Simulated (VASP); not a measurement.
# Mg (Magnesium): structure and properties in VASP

Aim: relax Mg (Magnesium) with PBE + D3(BJ), compute its properties on that cell and hold them against experiment. The steps: relaxing cell and atoms (PBE + D3(BJ)), second relaxation, density, ELF and potential (PBE + D3(BJ)), bands along the symmetry lines (PBE + D3(BJ)), total and projected DOS (PBE + D3(BJ)), volume scan with PBE + D3(BJ), fit for PBE + D3(BJ), zone-centre phonons (PBE + D3(BJ)) and optical spectrum (PBE + D3(BJ)). The start is a cell from a database of measured crystal structures.

Method: PBE with D3(BJ); plane waves and PAW (Mg), in VASP 6.6.1.

**What experiment says.**

For Mg, hcp (bulk crystal), “Theoretical and Experimental Research of Hydrogen Solid Solution in Mg and Mg-Al System” (2022, pmc:8911465) quotes earlier work: lattice constant c (c, literature experimental value) 5.213 Å [literature experimental value quoted for comparison; measurement temperature not stated].

### 1. The structure

Before any relaxation, the start is as follows. Symmetry: P6_3/mmc, No. 194, hexagonal system. Conventional cell: a = 3.209 Å, b = 3.209 Å, c = 5.210 Å, α = 90.00°, β = 90.00°, γ = 120.00°. Mg has 12 Mg at 3.20 to 3.21 Å nearest.

As a file:

```cif
data_structure
_symmetry_space_group_name_H-M 'P6_3/mmc'
_symmetry_Int_Tables_number 194
_cell_length_a 3.2093
_cell_length_b 3.2093
_cell_length_c 5.2103
_cell_angle_alpha 90.000
_cell_angle_beta 90.000
_cell_angle_gamma 120.000
_cell_volume 46.47
loop_
_atom_site_label
_atom_site_type_symbol
_atom_site_symmetry_multiplicity
_atom_site_Wyckoff_symbol
_atom_site_fract_x
_atom_site_fract_y
_atom_site_fract_z
_atom_site_occupancy
Mg1 Mg 2 c 0.33333 0.66667 0.25000 1
```

### 2. Relaxing cell and atoms (PBE + D3(BJ))

The start need not lie at this functional's minimum. ISIF = 3 frees volume, shape and positions, and EDIFFG sets the threshold on forces and stress at which the search stops. PBE, the usual starting point, adds the gradient of the density. A dispersion term adds the long-range attraction that semilocal functionals lack. D3 with Becke-Johnson damping keeps a finite attraction at short range.

Contents of INCAR:

```
SYSTEM = Mg
PREC = Accurate
ENCUT = 400
EDIFF = 1E-06
NELM = 100
ISMEAR = 1
SIGMA = 0.2
LREAL = .FALSE.
ALGO = Normal
GGA = PE
IVDW = 12
NBANDS = 8
LORBIT = 11
LWAVE = .FALSE.
LCHARG = .FALSE.
KPAR = 2
IBRION = 2
NSW = 60
ISIF = 3
EDIFFG = -0.01
```

Contents of POSCAR:

```
Mg
1.0
    3.2093000000      0.0000000000      0.0000000000
   -1.6046500000      2.7793353284      0.0000000000
    0.0000000000      0.0000000000      5.2103000000
Mg
2
Direct
    0.3333333333      0.6666666667      0.2500000000
    0.6666666667      0.3333333333      0.7500000000
```

Contents of KPOINTS:

```
Automatic mesh
0
Gamma
10 10 5
0 0 0
```

PAW data sets: Mg (PBE family, release 64).

Launch:

```console
> mpirun -np 2 vasp_std
```

Output:

```text
[banner, memory and clock lines left out]
running    2 mpi-ranks, on    1 nodes
 distrk:  each k-point on    1 cores,    2 groups
 distr:  one band on    1 cores,    1 groups

 POSCAR found type information on POSCAR Mg
 POSCAR found :  1 types and       2 ions
 LDA part: xc-table for (Slater+PW92), standard interpolation
 POSCAR, INCAR and KPOINTS ok, starting setup
 FFT: planning ... GRIDC
 FFT: planning ... GRID_SOFT
 FFT: planning ... GRID
 WAVECAR not read
 entering main loop
       N       E                     dE             d eps       ncg     rms          rms(c)
DAV:   1    -0.141348150386E+01   -0.14135E+01   -0.11099E+03   672   0.284E+02
DAV:   2    -0.300663771335E+01   -0.15932E+01   -0.15570E+01   888   0.179E+01
DAV:   3    -0.301571081696E+01   -0.90731E-02   -0.90701E-02   952   0.174E+00
DAV:   4    -0.301573339917E+01   -0.22582E-04   -0.22582E-04   912   0.686E-02
DAV:   5    -0.301573345277E+01   -0.53604E-07   -0.53384E-07   992   0.296E-03    0.956E-01
DAV:   6    -0.300974303337E+01    0.59904E-02   -0.63817E-04   784   0.207E-01    0.612E-01
DAV:   7    -0.300230045602E+01    0.74426E-02   -0.25202E-03   744   0.362E-01    0.343E-02
DAV:   8    -0.300231361079E+01   -0.13155E-04   -0.15133E-05   992   0.246E-02    0.756E-03
DAV:   9    -0.300231212003E+01    0.14908E-05   -0.12487E-06   768   0.588E-03    0.620E-04
DAV:  10    -0.300231187096E+01    0.24907E-06   -0.47032E-09   512   0.469E-04
   1 F= -.35624579E+01 E0= -.35606551E+01  d E =-.356246E+01
 curvature:   0.00 expect dE= 0.000E+00 dE for cont linesearch  0.000E+00
 trial: gam= 0.00000 g(F)=  0.103E-50 g(S)=  0.376E-01 ort = 0.000E+00 (trialstep = 0.100E+01)
 search vector abs. value=  0.376E-01
 bond charge predicted
       N       E                     dE             d eps       ncg     rms          rms(c)
DAV:   1    -0.299831462187E+01    0.39975E-02   -0.10099E-01   832   0.153E+00    0.106E-01
DAV:   2    -0.299814589774E+01    0.16872E-03   -0.41123E-04   800   0.131E-01    0.676E-02
DAV:   3    -0.299799927178E+01    0.14663E-03   -0.48658E-05   808   0.342E-02    0.316E-03
DAV:   4    -0.299799819436E+01    0.10774E-05   -0.57220E-07   672   0.473E-03    0.168E-03
DAV:   5    -0.299799746188E+01    0.73248E-06   -0.13651E-07   416   0.201E-03
   2 F= -.35874416E+01 E0= -.35859533E+01  d E =-.249837E-01
[...]
3 F= -.35897543E+01 E0= -.35884869E+01  d E =-.272965E-01
[...]
4 F= -.35897615E+01 E0= -.35885122E+01  d E =-.273036E-01
[...]
5 F= -.35909043E+01 E0= -.35900725E+01  d E =-.114282E-02
[...]
6 F= -.35915683E+01 E0= -.35911859E+01  d E =-.180680E-02
 curvature:  -1.54 expect dE=-0.106E-03 dE for cont linesearch -0.963E-07
 trial: gam= 0.01542 g(F)=  0.670E-49 g(S)=  0.687E-04 ort =-0.887E-05 (trialstep = 0.137E+01)
 search vector abs. value=  0.688E-04
 bond charge predicted
       N       E                     dE             d eps       ncg     rms          rms(c)
DAV:   1    -0.299247383966E+01   -0.18845E-02   -0.32500E-04   864   0.884E-02    0.571E-03
DAV:   2    -0.299247278136E+01    0.10583E-05   -0.11506E-06   680   0.723E-03    0.366E-03
DAV:   3    -0.299247145287E+01    0.13285E-05   -0.88544E-08   408   0.178E-03    0.175E-04
DAV:   4    -0.299247149309E+01   -0.40223E-07   -0.22182E-09   384   0.340E-04
   7 F= -.35916095E+01 E0= -.35912065E+01  d E =-.411948E-04
 trial-energy change:   -0.000041  1 .order   -0.000043   -0.000094    0.000008
 step:   1.2597(harm=  1.2597)  dis= 0.00000  next Energy=    -3.591611 (dE=-0.432E-04)
 reached required accuracy - stopping structural energy minimisation
```

It took 6.6 s on 2 MPI ranks of Intel Xeon 6975P-C (Granite Rapids), shared host; peak memory 0.3 GiB; 12 s of CPU time.

Lines that name or quote the potential files are left out of all logs, and their timing lines are given in words.

OUTCAR, selected parts (step 2):

```text
ion  position               nearest neighbor table
   1  0.333  0.667  0.250-   2 3.20   2 3.20   2 3.20   2 3.20   2 3.20   2 3.20
   2  0.667  0.333  0.750-   1 3.20   1 3.20   1 3.20   1 3.20   1 3.20   1 3.20

  LATTYP: Found a hexagonal cell.
 ALAT       =     3.2093000000
 C/A-ratio  =     1.6235004518

 Subroutine GETGRP returns: Found 24 space group operations
 (whereof 12 operations were pure point group operations)

The static configuration has the point symmetry D_3d.
 The point group associated with its full space group is D_6h.

 Found     42 irreducible k-points:

   k-points           NKPTS =     42   k-points in BZ     NKDIM =     42   number of bands    NBANDS=      8

   dimension x,y,z NGX =    24 NGY =   24 NGZ =   36
   dimension x,y,z NGXF=    48 NGYF=   48 NGZF=   72

   ENCUT  =  400.0 eV  29.40 Ry    5.42 a.u.   5.23  5.23  8.50*2*pi/ulx,y,z

   NELECT =       4.0000    total number of electrons

 k-points in reciprocal lattice and weights: Automatic mesh
   0.00000000  0.00000000  0.00000000       0.002
   0.10000000  0.00000000  0.00000000       0.012
   0.20000000  0.00000000  0.00000000       0.012
   0.30000000  0.00000000  0.00000000       0.012
   0.40000000  0.00000000  0.00000000       0.012
   0.50000000  0.00000000  0.00000000       0.006
   0.10000000  0.10000000  0.00000000       0.012
   0.20000000  0.10000000  0.00000000       0.024
   0.30000000  0.10000000  0.00000000       0.024
[...]
0.40000000  0.20000000  0.40000000       0.024
   0.30000000  0.30000000  0.40000000       0.024

 Edisp (eV)   -0.60098

 average (electrostatic) potential at core
       1 -38.8430       2 -38.8430

 E-fermi :   2.9820

 k-point     1 :       0.0000    0.0000    0.0000
  band No.  band energies     occupation
      1      -4.2446      2.00000
      2       0.9976      2.00000
      3       1.4139      2.00000
      4      14.5134      0.00000
      5      14.5134      0.00000
      6      14.8125      0.00000
      7      14.8125      0.00000
      8      14.8314      0.00000

 k-point     2 :       0.1000    0.0000    0.0000
  band No.  band energies     occupation
      1      -4.0363      2.00000
      2       1.1873      2.00000
      3       1.6159      2.00000
      4      11.6353      0.00000
      5      13.1309      0.00000
      6      13.8128      0.00000
      7      15.6012      0.00000
      8      16.3763      0.00000

 k-point     3 :       0.2000    0.0000    0.0000
  band No.  band energies     occupation
      1      -3.4144      2.00000
      2       1.7572      2.00000
      3       2.2093      2.00000
      4       8.5206      0.00000
      5      11.9376      0.00000
      6      12.1559      0.00000
      7      13.2400      0.00000
      8      14.5137      0.00000

 Edisp (eV)   -0.59914

  Total      -0.00226    -0.00226    -0.00369     0.00000     0.00000     0.00000
  in kB      -0.08326    -0.08326    -0.13604     0.00000     0.00000     0.00000
  external pressure =       -0.10 kB  Pullay stress =        0.00 kB

  energy-cutoff  :      400.00
  volume of cell :       43.45
      direct lattice vectors                 reciprocal lattice vectors
     3.107394334  0.000000000  0.000000000     0.321813034  0.185798842 -0.000000000
    -1.553697167  2.691082433  0.000000000    -0.000000000  0.371597684 -0.000000000
     0.000000000  0.000000000  5.196007830     0.000000000 -0.000000000  0.192455445

 POSITION                                       TOTAL-FORCE (eV/Angst)
 -----------------------------------------------------------------------------------
     -0.00000      1.79405      1.29900        -0.000000     -0.000000      0.000000
      1.55370      0.89703      3.89701         0.000000      0.000000     -0.000000
 -----------------------------------------------------------------------------------
    total drift:                                0.000000     -0.000000      0.000000

  FREE ENERGIE OF THE ION-ELECTRON SYSTEM (eV)
  ---------------------------------------------------
  free  energy   TOTEN  =        -3.5916094875 eV

  energy  without entropy=       -3.5904004897  energy(sigma->0) =       -3.59120649

 reached required accuracy - stopping structural energy minimisation

 total charge
# of ion       s       p       d       tot
------------------------------------------
    1        0.213   0.136   0.013   0.361
    2        0.213   0.136   0.013   0.361
--------------------------------------------------
tot          0.425   0.271   0.026   0.722

[... 3 further parts left out ...]
```

CONTCAR:

```
Mg
   1.00000000000000
     3.1073943344609392    0.0000000000000000    0.0000000000000000
    -1.5536971672304696    2.6910824332503327    0.0000000000000000
     0.0000000000000000    0.0000000000000000    5.1960078302916717
  Mg
     2
Direct
     0.3333333332999970    0.6666666667000030    0.2500000000000000
     0.6666666667000030    0.3333333332999970    0.7500000000000000
```

The k-mesh is coarse for a metal. Dispersion corrections of this kind ignore metallic screening and tend to overbind metals. The run keeps the 24 symmetry operations of its start, so it cannot find a distortion of lower symmetry.

Step by step:

```csv
step,energy less that of the first step (eV),largest force (eV/Å),pressure (GPa),volume (Å³)
1,0.0000,0.0000,-2.41,46.47
2,-0.0250,0.0000,-0.68,44.16
3,-0.0273,0.0000,0.07,43.32
4,-0.0273,0.0000,0.13,43.26
5,-0.0284,0.0000,0.12,43.28
6,-0.0291,0.0000,0.11,43.32
7,-0.0292,0.0000,-0.01,43.45
```

```csv
"conventional cell, symmetrised",before,after,change
a (Å),3.209,3.107,-3.2 %
b (Å),3.209,3.107,-3.2 %
c (Å),5.210,5.196,-0.3 %
volume (Å³/atom),23.24,21.73,-6.5 %
```

The relaxed structure:

```cif
data_structure
_symmetry_space_group_name_H-M 'P 1'
_symmetry_Int_Tables_number 1
_cell_length_a 3.1074
_cell_length_b 3.1074
_cell_length_c 5.1960
_cell_angle_alpha 90.000
_cell_angle_beta 90.000
_cell_angle_gamma 120.000
_cell_volume 43.45
loop_
_atom_site_label
_atom_site_type_symbol
_atom_site_fract_x
_atom_site_fract_y
_atom_site_fract_z
_atom_site_occupancy
Mg1 Mg 0.33333 0.66667 0.25000 1
Mg2 Mg 0.66667 0.33333 0.75000 1
```

This step gave:

```
electrons                       : 4
bands                           : 8
irreducible k-points            : 42
symmetry operations             : 24
free energy (TOTEN)             : -3.592 eV
energy at zero smearing         : -3.591 eV
Fermi energy                    : 2.982 eV
pressure                        : -0.01009 GPa
metallic                        : yes
SCF cycles over all ionic steps : 33
```

It ends with forces that vanish by symmetry and a pressure of -0.01 GPa. The volume lies -6.5 % from that of the database's start, which holds the thermal and zero-point expansion of its experiment.

### 3. Second relaxation

The basis stayed that of the start cell while the cell moved. A rerun from the cell reached resets it; the error of the finite cutoff stays.

INCAR is that of step 2.

Contents of POSCAR:

```
Mg
1.0
    3.1073943345      0.0000000000      0.0000000000
   -1.5536971672      2.6910824333      0.0000000000
    0.0000000000      0.0000000000      5.1960078303
Mg
2
Direct
    0.3333333333      0.6666666667      0.2500000000
    0.6666666667      0.3333333333      0.7500000000
```

KPOINTS is that of step 2.

Launch:

```console
> mpirun -np 2 vasp_std
```

Output:

```text
[... set-up lines as in an earlier step ...]
 entering main loop
       N       E                     dE             d eps       ncg     rms          rms(c)
DAV:   1    -0.103315977688E+01   -0.10332E+01   -0.12081E+03   680   0.295E+02
DAV:   2    -0.299666898448E+01   -0.19635E+01   -0.18906E+01   984   0.192E+01
DAV:   3    -0.300618502538E+01   -0.95160E-02   -0.95109E-02   864   0.176E+00
DAV:   4    -0.300621508358E+01   -0.30058E-04   -0.30058E-04   976   0.845E-02
DAV:   5    -0.300621517346E+01   -0.89881E-07   -0.89948E-07   864   0.376E-03    0.944E-01
DAV:   6    -0.299977115424E+01    0.64440E-02   -0.49102E-04   832   0.181E-01    0.604E-01
DAV:   7    -0.299243571671E+01    0.73354E-02   -0.18435E-03   720   0.312E-01    0.324E-02
DAV:   8    -0.299244377654E+01   -0.80598E-05   -0.14687E-05  1024   0.238E-02    0.705E-03
DAV:   9    -0.299244284215E+01    0.93439E-06   -0.10872E-06   752   0.554E-03
   1 F= -.35915808E+01 E0= -.35911779E+01  d E =-.359158E+01
 curvature:   0.00 expect dE= 0.000E+00 dE for cont linesearch  0.000E+00
 trial: gam= 0.00000 g(F)=  0.193E-46 g(S)=  0.571E-06 ort = 0.000E+00 (trialstep = 0.100E+01)
 search vector abs. value=  0.571E-06
 reached required accuracy - stopping structural energy minimisation
```

It took 2.2 s on 2 MPI ranks; peak memory 0.27 GiB; 3.5 s of CPU time.

Parts of OUTCAR (step 3):

```text
  LATTYP: Found a hexagonal cell.
 ALAT       =     3.1073943345
 C/A-ratio  =     1.6721430469

 Found     42 irreducible k-points:

   dimension x,y,z NGX =    20 NGY =   20 NGZ =   36
   dimension x,y,z NGXF=    40 NGYF=   40 NGZF=   72

   ENCUT  =  400.0 eV  29.40 Ry    5.42 a.u.   5.07  5.07  8.47*2*pi/ulx,y,z

   NELECT =       4.0000    total number of electrons

 E-fermi :   2.9820

 k-point     1 :       0.0000    0.0000    0.0000
  band No.  band energies     occupation
      1      -4.2445      2.00000
      2       0.9976      2.00000
      3       1.4140      2.00000
      4      14.5134      0.00000
      5      14.5134      0.00000
      6      14.8125      0.00000
      7      14.8125      0.00000
      8      14.8314      0.00000

 k-point     2 :       0.1000   -0.0000    0.0000
  band No.  band energies     occupation
      1      -4.0363      2.00000
      2       1.1873      2.00000
      3       1.6159      2.00000
      4      11.6354      0.00000
      5      13.1309      0.00000
      6      13.8128      0.00000
      7      15.6012      0.00000
      8      16.3752      0.00000

 Edisp (eV)   -0.59914

  Total      -0.00224    -0.00224    -0.00369    -0.00000     0.00000     0.00000
  in kB      -0.08254    -0.08254    -0.13625    -0.00000     0.00000     0.00000
  external pressure =       -0.10 kB  Pullay stress =        0.00 kB

  energy-cutoff  :      400.00
  volume of cell :       43.45
      direct lattice vectors                 reciprocal lattice vectors
     3.107394334  0.000000000  0.000000000     0.321813034  0.185798842  0.000000000
    -1.553697167  2.691082433  0.000000000     0.000000000  0.371597684  0.000000000
     0.000000000  0.000000000  5.196007830     0.000000000  0.000000000  0.192455445

 POSITION                                       TOTAL-FORCE (eV/Angst)
 -----------------------------------------------------------------------------------
     -0.00000      1.79405      1.29900         0.000000     -0.000000      0.000000
      1.55370      0.89703      3.89701        -0.000000      0.000000      0.000000
 -----------------------------------------------------------------------------------
    total drift:                                0.000000     -0.000000      0.000000

  FREE ENERGIE OF THE ION-ELECTRON SYSTEM (eV)
  ---------------------------------------------------
  free  energy   TOTEN  =        -3.5915808365 eV

  energy  without entropy=       -3.5903720957  energy(sigma->0) =       -3.59117792

[... 5 parts as in an earlier step ...]

[... 7 further parts left out ...]
```

CONTCAR:

```
Mg
   1.00000000000000
     3.1073943344999999    0.0000000000000000    0.0000000000000000
    -1.5536971672000000    2.6910824333000001    0.0000000000000000
     0.0000000000000000    0.0000000000000000    5.1960078303000001
  Mg
     2
Direct
     0.3333333332999970    0.6666666667000030    0.2500000000000000
     0.6666666667000030    0.3333333332999970    0.7500000000000000
```

Little changed from the start: no atom moved by 0.005 Å and no cell edge by 0.1 %.

Numbers from this step:

```
pressure                        : -0.01004 GPa
SCF cycles over all ionic steps : 9
```

It ends with forces that vanish by symmetry and a pressure of -0.01 GPa. The volume moved by under 0.01 %: the run met its threshold at the first step.

(Part 1 of 5 ends here.)

[Lines on the potential files, build, host, timing and source positions are cut from VASP's logs without a mark.]

[Logs are printed without paths, hosts, clocks, repeated set-up lines and the standing remarks that a program may print on its own settings, such as how far it seeks lower states.]

[Hosts, paths, dates, database ids (printed as entryN), source tags and the programs' standing remarks are cut or masked in the printed files.]

[A measured line is paired with the nearest computed mode of its activity, which favours agreement.]

[In band tables of VASP the shares of atoms and orbitals are scaled to a sum of 1 inside the atoms' spheres.]
